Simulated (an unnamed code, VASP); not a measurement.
**GaSb: VASP beside the unnamed code**

Wanted: the spread between two codes on one cell, functional and k mesh. The cell is taken from a series of runs on this material, whose earlier steps may have relaxed, scaled, displaced or heated it; both programs get it as it stands.

Calculated with the unnamed code; plane waves, with VASP 6.6.1 beside it; PBEsol.

### 1. Starting point

It takes space group Imm2 (No. 44, orthorhombic). The conventional cell has a = 4.319 Å, b = 4.451 Å, c = 6.028 Å, α = 90.00°, β = 90.00°, γ = 90.00°. Nearest to Ga lie 4 Sb at 2.65 to 2.67 Å. Nearest to Sb lie 4 Ga at 2.65 to 2.67 Å. Farther neighbours are not listed.

### 2. The unnamed code: zone-centre phonons, PBEsol

The unnamed code runs on its PAW soft_1 files.

Second derivatives magnify differences that forces hide, and they need a tight electronic threshold.

input.yaml reads:

```yaml
crystal:
  lattice:
    - [0.0467140086, 3.1007506018, 3.0140232255]
    - [3.1007506018, 0.0467140086, 3.0140232255]
    - [3.1474646105, 3.1474646105, 0.0]
  atoms:
    - { symbol: Ga, position: [-0.0021794192, -0.0021794192, 0.002218801] }
    - { symbol: Sb, position: [0.7521794192, 0.7521794192, 0.747781199] }
kpoints:
  mp_grid: { grid: [12, 12, 12], shift: [0.5, 0.5, 0.5] }
hamiltonian:
  xc: pbesol
  pseudopotentials: { kind: paw, paw: { folder: soft_1 }, xc_functional: pbe }
scf:
  occupations: { method: gaussian, width: 0.015 }
output:
  eigenvalues: true
phonons:
  method: dfpt
```

Command:

```bash
> dft run input.yaml --threads 4 --pin off --max-ram 10240MiB --backend cpu --events-out ev --progress --plain --runs-dir out
```

Numbers of over 12 decimals in the logs are rounded to 6 here.

The program printed:

```text
Engine: dft, x86_64-unknown-linux-gnu
Pseudopotentials: kind: paw
Pseudopotential: Ga, paw, valence charge 13, recommended cutoff 420 eV (normal), soft_1/Ga.paw
Pseudopotential: Sb, paw, valence charge 15, recommended cutoff 420 eV (normal), soft_1/Sb.paw
Functional definition: PBEsol
  exchange = pbesol_x
  correlation = pbesol_c
Crystal: 2 atoms, lattice volume = 57.944 Å³
Basis set: ecut = 420 eV, 1143 PW (Γ), exchange–correlation on 60×60×60 points (8 copies of the dense FFT grid, shifted against one another)
Bands: 18, of which v1, the nominal top of the filled ones, is band 14 counted from 1 (13 counted from 0)
Symmetry: 2 space group operations
k-points: 864 of 1728 (irreducible under 1 space group operation, time reversal used)
Non-local potential: Ga, projectors of the file, l = 0: 2, l = 1: 2, l = 2: 3, l = 3: 1
Non-local potential: Sb, projectors of the file, l = 0: 2, l = 1: 2, l = 2: 2, l = 3: 1
PAW form: soft (Blöchl's): semilocal exchange-correlation on the pseudo side does not see the compensation charge
PAW frozen core: Ga, regenerated for the run's functional, and the local potential with it (the file was generated under x = pbe(κ = 0.804, μ = 0.219515), c = pbe(β = 0.066725))
PAW frozen core: Sb, regenerated for the run's functional, and the local potential with it (the file was generated under x = pbe(κ = 0.804, μ = 0.219515), c = pbe(β = 0.066725))
PAW one-centre angular grid: Ga, 590 points (default); XC on 64 Gauss nodes
PAW one-centre angular grid: Sb, 590 points (default); XC on 64 Gauss nodes
Initial density: superposition of atomic densities (chi_scale 0.1, normalization cell, long waves kept (reshape's long-wave potential 0.00 eV rms))
Initial wavefunctions: pseudopotential atomic-orbital guess
Functional: x = pbesol(κ = 0.804, μ = 0.123457), c = pbesol(β = 0.046)
SCF iter   1: F=—  HF=-10151.689715 eV  |F-HF|=—  |Δ(HF+E_count)|=         —  Δρ=3.12e-2  dr2=4.04e-1  ethr=3.10e-3  ⟨swp⟩=6.1  Hψ=83637  notcnv=0
preconditioner: auto → none  [insulator: Δε(μ)=0.396 eV  Ē_g=14.661 eV  σ=0.015 eV  W_gap=1.00  n_scr=14 (ndim 8)  ℏωp=20.7 eV  f_vac=0.008  D(μ)=0.00/eV (n_scr^D=0)  ε∞_Penn≈3.0]
SCF iter   2: F=—  HF=-10151.613509 eV  |F-HF|=—  |Δ(HF+E_count)|=   7.62e-2  Δρ=1.42e-2  dr2=6.84e-2  ethr=1.44e-3  ⟨swp⟩=2.0  Hψ=25947  notcnv=0
SCF iter   3: F=—  HF=-10151.611637 eV  |F-HF|=—  |Δ(HF+E_count)|=   1.87e-3  Δρ=5.06e-3  dr2=1.44e-2  ethr=2.44e-4  ⟨swp⟩=2.2  Hψ=26985  notcnv=0
SCF iter   4: F=—  HF=-10151.605228 eV  |F-HF|=—  |Δ(HF+E_count)|=   6.41e-3  Δρ=7.85e-4  dr2=1.98e-4  ethr=5.15e-5  ⟨swp⟩=3.0  Hψ=30134  notcnv=0
SCF iter   5: F=—  HF=-10151.605209 eV  |F-HF|=—  |Δ(HF+E_count)|=   1.89e-5  Δρ=3.62e-4  dr2=2.70e-5  ethr=7.08e-7  ⟨swp⟩=2.0  Hψ=23398  notcnv=0
SCF iter   6: F=—  HF=-10151.605213 eV  |F-HF|=—  |Δ(HF+E_count)|=   4.43e-6  Δρ=3.12e-5  dr2=4.31e-7  ethr=9.63e-8  ⟨swp⟩=2.0  Hψ=27004  notcnv=0
SCF iter   7: F=—  HF=-10151.605213 eV  |F-HF|=—  |Δ(HF+E_count)|=   5.49e-7  Δρ=6.31e-6  dr2=2.06e-8  ethr=1.54e-9  ⟨swp⟩=2.0  Hψ=27648  notcnv=0
SCF iter   8: F=—  HF=-10151.605213 eV  |F-HF|=—  |Δ(HF+E_count)|=   2.09e-8  Δρ=1.40e-6  dr2=1.29e-9  ethr=7.34e-11  ⟨swp⟩=2.2  Hψ=24130  notcnv=0
SCF iter   9: F=—  HF=-10151.605213 eV  |F-HF|=—  |Δ(HF+E_count)|=  2.67e-10  Δρ=3.70e-7  dr2=5.76e-11  ethr=4.60e-12  ⟨swp⟩=2.8  Hψ=27353  notcnv=0
SCF iter  10: F=-10151.605213 eV  HF=-10151.605213 eV  |F-HF|=5.46e-12  |Δ(HF+E_count)|=  6.37e-11  Δρ=1.03e-7  dr2=6.02e-12  ethr=1.00e-12  ⟨swp⟩=6.9  Hψ=73814  notcnv=0
SCF 1 converged in 10 iterations: F = -10151.605213 eV  dr2 = 6.02e-12
  greatest PAW one-centre occupation: 0.996 electrons in one spin orbital (limit 2), on the Sb atom at site 1 (counted from 0), in its partial waves of l = 2
DFPT response loops at Γ: preconditioner auto → none (the input reference at scf.mixing.eps_inf says where Resta's filter doesn't serve); β = 0.50; Broyden in place of MSR1
SCF converged after 10 iterations
Free energy (F): -10151.605213 eV
Harris-Foulkes:  -10151.605213 eV  (|F-HF|=5.46e-12)
Internal energy: -10151.605213 eV  (E = F + TS)
E sigma→0 (E₀):  -10151.605213 eV
Fermi energy:    7.722339 eV
--- Per-component energies (eV) ---
  E_band       = -265.021384
  E_kinetic    = 275.320831
  E_local      = -3396.691562  (includes V_loc(G=0)·N_el)
  E_nonlocal   = 299.523936
  E_hartree    = 1734.137226
  E_xc         = -160.198105
  E_vxc        = -145.829811  (∫ρ·V_xc dr)
  E_paw        = -6420.581278  (= ΣΔE_a)
  E_vpaw       = -765.619212  (= ΣTr[D̂ρ^β])
  E_aug_tail   = -0.000078  (compensation charges beyond the density's cutoff)
  E_ewald      = -2484.311017
  E_core_change = 1.194834  (= ΣΔE_core)
  E_smearing   = -0.000000  (= −TS)
  E_closure    = 0.000000  (closes the sum)
  Σ components = -10151.605213   (vs F -10151.605213, Δ=0.00e0)
--- Band table (eV; the first three rows and the last of 864) ---
  k-point 0: bands = [... 10 lower, -3.8813, 6.7659, 7.5027, 7.5422, 7.9856, 10.2453, 10.3174, 10.4925]
  k-point 1: bands = [... 10 lower, -3.7925, 5.7537, 7.1850, 7.4741, 8.6196, 10.5021, 10.5795, 10.6872]
  k-point 2: bands = [... 10 lower, -3.5720, 4.4725, 6.8232, 7.2158, 8.7363, 10.8799, 11.0031, 11.5422]
  k-point 863: bands = [... 10 lower, -2.2402, 1.2289, 6.0217, 6.3898, 7.9029, 11.0682, 11.3756, 13.8989]
--- Phonons (Γ-DFPT): 4 representative perturbations + reference, on 864 of 1728 k-points (Σ response iterations 12) ---
  k mesh reduced under 1 symmetry operation, with k and −k counted as one. Each operation leaves every solved perturbation unchanged. A smaller set is not used because it would not reduce the number of displacements times k-points to solve
  ASR residual: 1.007e-4 → 0.000e0 eV/Å²; symmetrization residual: 3.761e-6 eV/Å²
  ASR residual per site (eV/Å²): 1.01e-4 4.12e-5
  Γ frequencies (cm⁻¹): 0.00 0.00 0.00 212.01 215.36 219.96
  non-analytic LO–TO correction: not included (Born effective charges unavailable; polar crystals: no LO–TO splitting at Γ)
```

The job ended after 81 s (4 threads of Intel Xeon at 2.60GHz (Ice Lake), shared host; peak memory 2.7 GiB).

[end of part 1 of 3]

[Lines on the potential files, build, host, timing and source positions are cut from VASP's logs without a mark.]

[Logs are printed without paths, hosts, clocks, repeated set-up lines and the standing remarks that a program may print on its own settings, such as how far it seeks lower states.]

[Hosts, paths, dates, database ids (printed as entryN), source tags and the programs' standing remarks are cut or masked in the printed files.]

[VASP runs that did not converge can be left out without a line of their own.]
